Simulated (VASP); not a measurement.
# LaHg3 (P-6m2) in VASP: single point with r2SCAN

Aim: the single point of LaHg3 with r2SCAN.

Program: VASP 6.6.1. These are calculated values, not measurements. Logs are shortened: lines on timing, memory, paths and dates and some standing lists are left out, and cuts for length are marked.

**1. The cell of the first run**

Symmetry: P-6m2, No. 187, hexagonal system. Conventional cell: a = 4.040 Å, b = 4.040 Å, c = 8.548 Å, α = 90.00°, β = 90.00°, γ = 120.00°. Within 4.3 Å of La (site symmetry -6m2) lie 8 Hg at 3.26 to 4.27 Å and 6 La at 4.04 Å. Hg (site symmetry -6m2) has 12 Hg at 3.07 to 4.04 Å within 4.1 Å. Hg (site symmetry 3m) has 10 Hg at 3.07 to 4.04 Å and 3 La at 3.26 Å within 4.1 Å.

**2. Single point, r2SCAN**

File POSCAR:

```
LaHg3
1.0
    4.0404100000      0.0000000000      0.0000000000
   -2.0202100000      3.4991000000      0.0000000000
    0.0000000000      0.0000000000      8.5483400000
La Hg
1 3
Direct
    0.0000000000      0.0000000000      0.5000000000
    0.0000000000      0.0000000000      0.0000000000
    0.3333333333      0.6666666667      0.7667400000
    0.3333333333      0.6666666667      0.2332700000
```

File INCAR.step1:

```
  PREC = Accurate
  ENCUT = 520
  ISMEAR = 1
  SIGMA = 0.05
  LREAL = False
  LASPH = True
  NELM = 60
  NBANDS = 32
  GGA = PE
  ALGO = Normal
  EDIFF = 1E-4
  LWAVE = True
  LCHARG = False
```

File INCAR.step2:

```
  PREC = Accurate
  ENCUT = 520
  EDIFF = 1E-6
  ISMEAR = 1
  SIGMA = 0.05
  LREAL = False
  LASPH = True
  NELM = 60
  ALGO = Normal
  ISIF = 2
  LWAVE = False
  LCHARG = False
  METAGGA = R2SCAN
  LMIXTAU = True
  NBANDS = 32
  ISTART = 1
```

File KPOINTS:

```
Automatic mesh
0
Gamma
  6 6 3
```

Potentials or basis: VASP PAW PBE potentials, release 64 (La, Hg).

Launch:

```sh
$ cat potpaw_PBE.64/La/POTCAR potpaw_PBE.64/Hg/POTCAR > POTCAR
$ cp INCAR.step1 INCAR
$ mpirun -np 1 vasp_std > vasp.out
$ cp INCAR.step2 INCAR
$ mpirun -np 1 vasp_std > vasp.out
```

OUTCAR:

```text
PREC = Accurate
   ENCUT = 520
   EDIFF = 1E-6
   ISMEAR = 1
   LREAL = False
   LASPH = True
   NELM = 60
   ISIF = 2
   METAGGA = R2SCAN
   ISTART = 1

 ion  position               nearest neighbor table
   1  0.000  0.000  0.500-   4 3.26   4 3.26   4 3.26   3 3.26   3 3.26   3 3.26
   2  0.000  0.000  0.000-   3 3.07   3 3.07   3 3.07   4 3.07   4 3.07   4 3.07
   3  0.333  0.667  0.767-   2 3.07   2 3.07   2 3.07   1 3.26   1 3.26   1 3.26
   4  0.333  0.667  0.233-   2 3.07   2 3.07   2 3.07   1 3.26   1 3.26   1 3.26

  LATTYP: Found a hexagonal cell.
 ALAT       =     4.0404100000
 C/A-ratio  =     2.1157110293

  Lattice vectors:

 A1 = (   4.0404100000,   0.0000000000,   0.0000000000)
 A2 = (  -2.0202100000,   3.4991000000,   0.0000000000)
 A3 = (   0.0000000000,   0.0000000000,   8.5483400000)

Analysis of symmetry for initial positions (statically):
=====================================================================
 Subroutine PRICEL returns:
 Original cell was already a primitive cell.

 Routine SETGRP: Setting up the symmetry group for a
 hexagonal supercell.

 Subroutine GETGRP returns: Found  6 space group operations
 (whereof  6 operations were pure point group operations)
 out of a pool of 24 trial point group operations.

The static configuration has the point symmetry C_3v.

Analysis of symmetry for dynamics (positions and initial velocities):
=====================================================================
 Subroutine PRICEL returns:
 Original cell was already a primitive cell.

 Routine SETGRP: Setting up the symmetry group for a
 hexagonal supercell.

 Subroutine GETGRP returns: Found  6 space group operations
 (whereof  6 operations were pure point group operations)
 out of a pool of 24 trial point group operations.

The dynamic configuration has the point symmetry C_3v.

 Subroutine INISYM returns: Found  6 space group operations
 (whereof  6 operations are pure point group operations),
 and found     1 'primitive' translations

----------------------------------------------------------------------------------------
[... 81 lines left out ...]
   ISTART =      1    job   : 0-new  1-cont  2-samecut
   ICHARG =      0    charge: 1-file 2-atom 10-const
   ISPIN  =      1    spin polarized calculation?
   LNONCOLLINEAR =      F non collinear calculations
   LSORBIT =      F    spin-orbit coupling
   LASPH  =      T    aspherical Exc in radial PAW
   ENCUT  =  520.0 eV  38.22 Ry    6.18 a.u.   7.51  7.51 15.89*2*pi/ulx,y,z
   NELM   =     60;   NELMIN=  2; NELMDL=  0     # of ELM steps
   EDIFF  = 0.1E-05   stopping-criterion for ELM
   LREAL  =      F    real-space projection
   EDIFFG = 0.1E-04   stopping-criterion for IOM
   NSW    =      0    number of steps for IOM
   IBRION =     -1    ionic relax: 0-MD 1-quasi-New 2-CG
   NFREE  =      0    steps in history (QN), initial steepest desc. (CG)
   ISIF   =      2    stress and relaxation
   ISYM   =      2    0-nonsym 1-usesym 2-fastsym
   POTIM  = 0.5000    time-step for ionic-motion
   TEBEG  =    0.0;   TEEND  =   0.0 temperature during run
   PSTRESS=    0.0 pullay stress
   NELECT =      47.0000    total number of electrons
   NUPDOWN=      -1.0000    fix difference up-down
   EMIN   =  10.00;   EMAX   =-10.00  energy-range for DOS
   EFERMI =   0.00;   METHOD = LEGACY
   ISMEAR =     1;   SIGMA  =   0.05  broadening in eV -4-tet -1-fermi 0-gaus
   EFERMI_NEDOS =   21; number of points for ismear=-14 and -15
   IALGO  =     38    algorithm
   IMIX   =      4    mixing-type and parameters
     AMIX     =   0.40;   BMIX     =  1.00
     AMIX_MAG =   1.60;   BMIX_MAG =  1.00
  volume/ion in A,a.u.               =      30.21       203.89
  Fermi-wavevector in a.u.,A,eV,Ry     =   1.194959  2.258145 19.428119  1.427926
  Thomas-Fermi vector in A             =   2.330936
   LORBIT       =      0    0 simple, 1 ext, 2 COOP (PROOUT), +10 PAW based schemes
   METAGGA = R2SCAN    functional components
   LHFCALC =     F    Hartree Fock is set to
   AEXX    =    0.0000 exact exchange contribution
   IVDW    =     0    specifies the selected vdW correction
   LEPSILON=     F    determine dielectric tensor
   LRPA    =     F    only Hartree local field effects (RPA)
 non-spin polarized calculation
 Methfessel and Paxton  Order N= 1 SIGMA  =   0.05
  energy-cutoff  :      520.00
  volume of cell :      120.85
 maximum number of plane-waves:      3289
   NGX = 15   NGY = 15   NGZ = 31

 number of electron      46.9999997 magnetization

 Free energy of the ion-electron system (eV)
  ---------------------------------------------------
  ext. energy  EPLUGINS =         0.00000000
  ---------------------------------------------------
  free energy    TOTEN  =      -178.73492179 eV

  energy without entropy =     -178.73469629  energy(sigma->0) =     -178.73484662

 E-fermi :   3.8638     XC(G=0): -10.3652

 val. band max:        3.8554293669   @ k =   0.3333   0.0000   0.0000
 cond. band min:       3.9050654664   @ k =   0.1667   0.1667   0.3333
 fundamental gap:      0.0496360996
 Fermi energy:         3.8638391232

 k-point     1 :       0.0000    0.0000    0.0000
  band No.  band energies     occupation
      1     -30.7526      2.00000
      2     -14.1161      2.00000
      3     -13.7387      2.00000
      4     -13.7387      2.00000
      5      -4.2734      2.00000
      6      -4.1586      2.00000
[... 584 lines left out ...]
     31       5.6495      0.00000
     32       5.7609      0.00000

------------------------ aborting loop because EDIFF is reached ----------------------------------------

  FORCE on cell =-STRESS in cart. coord.  units (eV):
  Direction    XX          YY          ZZ          XY          YZ          ZX
  --------------------------------------------------------------------------------------
  -------------------------------------------------------------------------------------
  Total       -0.9489144     -0.9489156     -1.8553215      0.0000014      0.0000000      0.0000000
  in kB      -12.5798085    -12.5798250    -24.5960967      0.0000180      0.0000000      0.0000000
  external PRESSURE =     -16.5852434 kB  Pullay stress =       0.0000000 kB

 VOLUME and BASIS-vectors are now :
 -----------------------------------------------------------------------------
  energy-cutoff  :      520.00
  volume of cell :      120.85
      direct lattice vectors                 reciprocal lattice vectors
     4.040410000  0.000000000  0.000000000     0.247499635  0.142894241  0.000000000
    -2.020210000  3.499100000  0.000000000     0.000000000  0.285787774  0.000000000
     0.000000000  0.000000000  8.548340000     0.000000000  0.000000000  0.116981777

 POSITION                                       TOTAL-FORCE (eV/Angst)
 -----------------------------------------------------------------------------------
      0.00000      0.00000      4.27417        -0.000000      0.000000      0.000181
      0.00000      0.00000      0.00000         0.000000     -0.000000      0.000114
     -0.00000      2.33273      6.55435        -0.000000      0.000000     -0.030468
     -0.00000      2.33273      1.99407         0.000000      0.000000      0.030173
 -----------------------------------------------------------------------------------
    total drift:                               -0.000049     -0.000023     -0.000004

  FREE ENERGIE OF THE ION-ELECTRON SYSTEM (eV)
  ---------------------------------------------------
  free  energy   TOTEN  =      -178.7349217914 eV

  energy  without entropy=     -178.7346962853  energy(sigma->0) =     -178.73484662
```

It took 4.1 min on 1 thread of Intel Xeon Platinum 8488C (Sapphire Rapids), shared host; peak memory 0.29 GiB.

What came out:

* Free energy: -178.7349 eV
* Pressure: -1.7 GPa
* Largest force: 0.030 eV/Å
* Band gap on the k mesh: zero (an odd number of electrons rules out a gap without spin polarisation)

Forces in eV/Å, atoms in the order of the input:
```
La   0.000  0.000  0.000
Hg   0.000  0.000  0.000
Hg   0.000  0.000 -0.030
Hg   0.000  0.000  0.030
```

Caveat: the PAW data sets were made with another functional, which shifts forces and pressure a little; spin-orbit coupling is left out, which moves the levels of the heavy elements.
